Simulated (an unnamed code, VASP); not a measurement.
# Cross-check of SiO2 (P3_121) between VASP and the unnamed code

One calculation is typed for both programs; each brings its own data sets. How far apart do they land? The cell is taken from a series of runs on this material, whose earlier steps may have relaxed, scaled, displaced or heated it; both programs get it as it stands.

Program: the unnamed code. Level of theory: plane waves, with VASP 6.6.1 beside it; PBE0 form with 30 % exact exchange. Results are calculated unless marked as measured.

### 1. The structure

The structure is trigonal, space group P3_121 (No. 152). The conventional cell has a = 4.948 Å, b = 4.948 Å, c = 5.441 Å, α = 90.00°, β = 90.00°, γ = 120.00°. Si has 4 O at 1.62 Å nearest. Nearest to O lie 2 Si at 1.62 Å. Farther neighbours and most contacts between anions are not listed.

### 2. VASP: single point, PBE0 form with 30 % exact exchange

With cell and atoms fixed, the geometry can't cause a difference; cores, projectors, grids and the points listed under the comparison can.

Lines of VASP's logs that name or quote its potential files are left out.

The run reads the wave functions of an earlier VASP run, which isn't shown here.

Input file INCAR:

```
SYSTEM = SiO2
PREC = Accurate
ENCUT = 520
EDIFF = 1E-06
NELM = 100
ISMEAR = 0
SIGMA = 0.01
LREAL = .FALSE.
ALGO = Normal
LHFCALC = .TRUE.
AEXX = 0.3
GGA = PE
LASPH = .TRUE.
NBANDS = 66
PRECFOCK = Fast
LORBIT = 11
LWAVE = .FALSE.
LCHARG = .FALSE.
ISIF = 2
```

Input file POSCAR:

```
SiO2
1.0
    4.9484137300      0.0000000000      0.0000000000
   -2.4742068700      4.2854520000      0.0000000000
    0.0000000000      0.0000000000     10.8826433400
Si O
6 12
Direct
    0.5297200000      0.5297200000      0.0000000000
    0.0000000000      0.4702800000      0.3333300000
    0.4702900000      0.0000000000      0.1666700000
    0.5297200000      0.5297200000      0.5000000000
    0.0000000000      0.4702800000      0.8333300000
    0.4702900000      0.0000000000      0.6666700000
    0.2670800000      0.4124900000      0.3926900000
    0.5875100000      0.8546000000      0.0593600000
    0.1454000000      0.7329200000      0.2260300000
    0.4124900000      0.2670800000      0.1073100000
    0.7329200000      0.1454100000      0.2739700000
    0.8546000000      0.5875100000      0.4406400000
    0.2670800000      0.4124900000      0.8926900000
    0.5875100000      0.8546000000      0.5593600000
    0.1454000000      0.7329200000      0.7260300000
    0.4124900000      0.2670800000      0.6073100000
    0.7329200000      0.1454100000      0.7739700000
    0.8546000000      0.5875100000      0.9406400000
```

Input file KPOINTS:

```
Automatic mesh
0
Gamma
2 2 1
0 0 0
```

Potentials, in the order of the species: Si and O (PBE family, release 64).

Started as:

```console
export OMP_NUM_THREADS=3
mpirun -np 1 vasp_std
```

Numbers of over 12 decimals in the logs are rounded to 6 here.

Log:

```text
[banner, memory and clock lines left out]
running    1 mpi-ranks, on    1 nodes
 distrk:  each k-point on    1 cores,    1 groups
 distr:  one band on    1 cores,    1 groups
 Offloading initialized ...    1 GPUs detected
 POSCAR found type information on POSCAR SiO
 POSCAR found :  2 types and      18 ions
|                                                                             |
|               ----> ADVICE to this user running VASP <----                  |
|                                                                             |
|     You have a (more or less) 'large supercell' and for larger cells it     |
|     might be more efficient to use real-space projection operators.         |
|     Therefore, try LREAL= Auto in the INCAR file.                           |
|     Mind: For very accurate calculation, you might also keep the            |
|     reciprocal projection scheme (i.e. LREAL=.FALSE.).                      |
|                                                                             |

 LDA part: xc-table for (Slater+PW92), standard interpolation
 found WAVECAR, reading the header
 POSCAR, INCAR and KPOINTS ok, starting setup
 FFT: planning ... GRIDC
 FFT: planning ... GRID_SOFT
 FFT: planning ... GRID
 reading WAVECAR
 the WAVECAR file was read successfully
 initial charge from wavefunction
 entering main loop
       N       E                     dE             d eps       ncg     rms          rms(c)
DAV:   1    -0.193392391572E+03   -0.19339E+03   -0.35110E+00   600   0.939E+00    0.922E+00
DAV:   2    -0.193444387137E+03   -0.51996E-01   -0.16998E-01   640   0.162E+00    0.704E+00
DAV:   3    -0.193431129448E+03    0.13258E-01   -0.11771E-02   640   0.420E-01    0.427E+00
DAV:   4    -0.193427853385E+03    0.32761E-02   -0.57152E-03   640   0.267E-01    0.244E+00
DAV:   5    -0.193427039215E+03    0.81417E-03   -0.82723E-04   624   0.117E-01    0.137E+00
DAV:   6    -0.193426723312E+03    0.31590E-03   -0.19579E-04   640   0.742E-02    0.778E-01
DAV:   7    -0.193426634991E+03    0.88320E-04   -0.67662E-05   640   0.461E-02    0.441E-01
DAV:   8    -0.193426609928E+03    0.25063E-04   -0.14266E-05   640   0.216E-02    0.251E-01
DAV:   9    -0.193426602939E+03    0.69894E-05   -0.49947E-06   640   0.113E-02    0.142E-01
DAV:  10    -0.193426601671E+03    0.12675E-05   -0.17807E-06   456   0.663E-03    0.812E-02
DAV:  11    -0.193426601784E+03   -0.11303E-06   -0.78408E-07   400   0.482E-03
   1 F= -.19342660E+03 E0= -.19342660E+03  d E =-.378064E-52
```

Hardware: 1 × NVIDIA H100 80GB HBM3 (shared with other runs) with 1 MPI rank × 3 threads of AMD EPYC 7R13 (Zen 3), shared host.

OUTCAR, selected parts (step 2):

```text
ion  position               nearest neighbor table
   1  0.530  0.530  0.000-  18 1.62   8 1.62  13 1.62  10 1.62   3 3.08   5 3.08   5 3.08   3 3.08

  LATTYP: Found a hexagonal cell.
 ALAT       =     4.9484137300
 C/A-ratio  =     2.1992185645

 Subroutine GETGRP returns: Found  1 space group operations
 (whereof  1 operations were pure point group operations)

The static configuration has the point symmetry C_1 .

 Found      4 irreducible k-points:

   k-points           NKPTS =      4   k-points in BZ     NKDIM =      4   number of bands    NBANDS=     66

   dimension x,y,z NGX =    40 NGY =   40 NGZ =   84
   dimension x,y,z NGXF=    80 NGYF=   80 NGZF=  168

   ENCUT  =  520.0 eV  38.22 Ry    6.18 a.u.   9.20  9.20 20.23*2*pi/ulx,y,z

   NELECT =      96.0000    total number of electrons

 k-points in reciprocal lattice and weights: Automatic mesh
   0.00000000  0.00000000  0.00000000       0.250
   0.50000000  0.00000000  0.00000000       0.250
   0.00000000  0.50000000  0.00000000       0.250
   0.50000000  0.50000000  0.00000000       0.250

  exchange ACFDT corr.  =         0.00000000  see jH, gK, PRB 81, 115126

 average (electrostatic) potential at core
       1 -81.8881       2 -81.8876       3 -81.8877       4 -81.8881       5 -81.8876
       6 -81.8877       7 -64.6191       8 -64.6192       9 -64.6191      10 -64.6189
      11 -64.6195      12 -64.6190      13 -64.6191      14 -64.6192      15 -64.6191
      16 -64.6189      17 -64.6195      18 -64.6190

 E-fermi :  -1.1180

 k-point     1 :       0.0000    0.0000    0.0000
  band No.  band energies     occupation
    ...
     44      -1.5062      2.00000
     45      -1.5060      2.00000
     46      -1.4208      2.00000
     47      -1.4207      2.00000
     48      -1.2860      2.00000
     49       7.8349      0.00000
     50       9.8694      0.00000
     51       9.8695      0.00000
     52      10.9941      0.00000
     53      11.3202      0.00000
    ...

 k-point     2 :       0.5000    0.0000    0.0000
  band No.  band energies     occupation
    ...
     44      -1.9956      2.00000
     45      -1.8063      2.00000
     46      -1.4640      2.00000
     47      -1.3820      2.00000
     48      -1.2253      2.00000
     49      10.2194      0.00000
     50      10.9671      0.00000
     51      10.9911      0.00000
     52      11.4631      0.00000
     53      11.6259      0.00000
    ...

 k-point     3 :       0.0000    0.5000    0.0000
  band No.  band energies     occupation
    ...
     44      -1.9954      2.00000
     45      -1.8063      2.00000
     46      -1.4641      2.00000
     47      -1.3819      2.00000
     48      -1.2252      2.00000
     49      10.2194      0.00000
     50      10.9670      0.00000
     51      10.9910      0.00000
     52      11.4631      0.00000
     53      11.6257      0.00000
    ...

  Total       -5.8268713     -5.8113298     -5.7611689      0.0132331      0.0021650      0.0025453
  in kB      -40.4528359    -40.3449395    -39.9966995      0.0918706      0.0150304      0.0176703
  external PRESSURE =     -40.2648250 kB  Pullay stress =       0.0000000 kB

  energy-cutoff  :      520.00
  volume of cell :      230.78
      direct lattice vectors                 reciprocal lattice vectors
     4.948413730  0.000000000  0.000000000     0.202084962  0.116673807 -0.000000000
    -2.474206870  4.285452000  0.000000000     0.000000000  0.233347614  0.000000000
     0.000000000  0.000000000 10.882643340     0.000000000 -0.000000000  0.091889440

 POSITION                                       TOTAL-FORCE (eV/Angst)
 -----------------------------------------------------------------------------------
      1.31064      2.27009      0.00000         0.017928      0.030376      0.000035
     -1.16357      2.01536      3.62751         0.017570     -0.030655      0.001326
      2.32719      0.00000      1.81381        -0.038215     -0.000655     -0.001060
      1.31064      2.27009      5.44132         0.017928      0.030376      0.000035
     -1.16357      2.01536      9.06883         0.017570     -0.030655      0.001326
      2.32719      0.00000      7.25513        -0.038215     -0.000655     -0.001060
      0.30104      1.76771      4.27351        -0.132240      0.258460      0.173096
      0.79279      3.66235      0.64599        -0.156048     -0.246349      0.171204
     -1.09390      3.14089      2.45980         0.291670     -0.011921      0.170523
      1.38036      1.14456      1.16782         0.290360      0.014334     -0.172901
      3.26702      0.62315      2.98152        -0.156006      0.245022     -0.170726
      2.77529      2.51775      4.79533        -0.135019     -0.258614     -0.171496
      0.30104      1.76771      9.71483        -0.132240      0.258460      0.173096
      0.79279      3.66235      6.08732        -0.156048     -0.246349      0.171204
     -1.09390      3.14089      7.90113         0.291670     -0.011921      0.170523
      1.38036      1.14456      6.60914         0.290360      0.014334     -0.172901
      3.26702      0.62315      8.42284        -0.156006      0.245022     -0.170726
      2.77529      2.51775     10.23665        -0.135019     -0.258614     -0.171496
 -----------------------------------------------------------------------------------
    total drift:                                0.000002     -0.000015      0.000001

  FREE ENERGIE OF THE ION-ELECTRON SYSTEM (eV)
  ---------------------------------------------------
  free  energy   TOTEN  =      -193.4266017842 eV

  energy  without entropy=     -193.4266017842  energy(sigma->0) =     -193.42660178

 total charge
# of ion       s       p       d       tot
------------------------------------------
    1        0.651   0.997   0.000   1.649
    2        0.651   0.997   0.000   1.649
    3        0.651   0.997   0.000   1.649
    4        0.651   0.997   0.000   1.649
    5        0.651   0.997   0.000   1.649
    6        0.651   0.997   0.000   1.649
    7        1.556   3.724   0.000   5.280
    8        1.556   3.724   0.000   5.280
    9        1.556   3.724   0.000   5.280
   10        1.556   3.724   0.000   5.280
   11        1.556   3.724   0.000   5.280
   12        1.556   3.724   0.000   5.280
   13        1.556   3.724   0.000   5.280
   14        1.556   3.724   0.000   5.280
   15        1.556   3.724   0.000   5.280
   16        1.556   3.724   0.000   5.280
   17        1.556   3.724   0.000   5.280
   18        1.556   3.724   0.000   5.280
--------------------------------------------------
tot         22.584  50.667   0.000  73.251

[... 1 further part left out ...]
```

The run ends at a pressure of -4.03 GPa, with forces up to 0.34 eV/Å.

(Continued in part 2 of 2.)

[Lines on the potential files, build, host, timing and source positions are cut from VASP's logs without a mark.]

[Logs are printed without paths, hosts, clocks, repeated set-up lines and the standing remarks that a program may print on its own settings, such as how far it seeks lower states.]

[Hosts, paths, dates, database ids (printed as entryN), source tags and the programs' standing remarks are cut or masked in the printed files.]

[VASP runs that did not converge can be left out without a line of their own.]
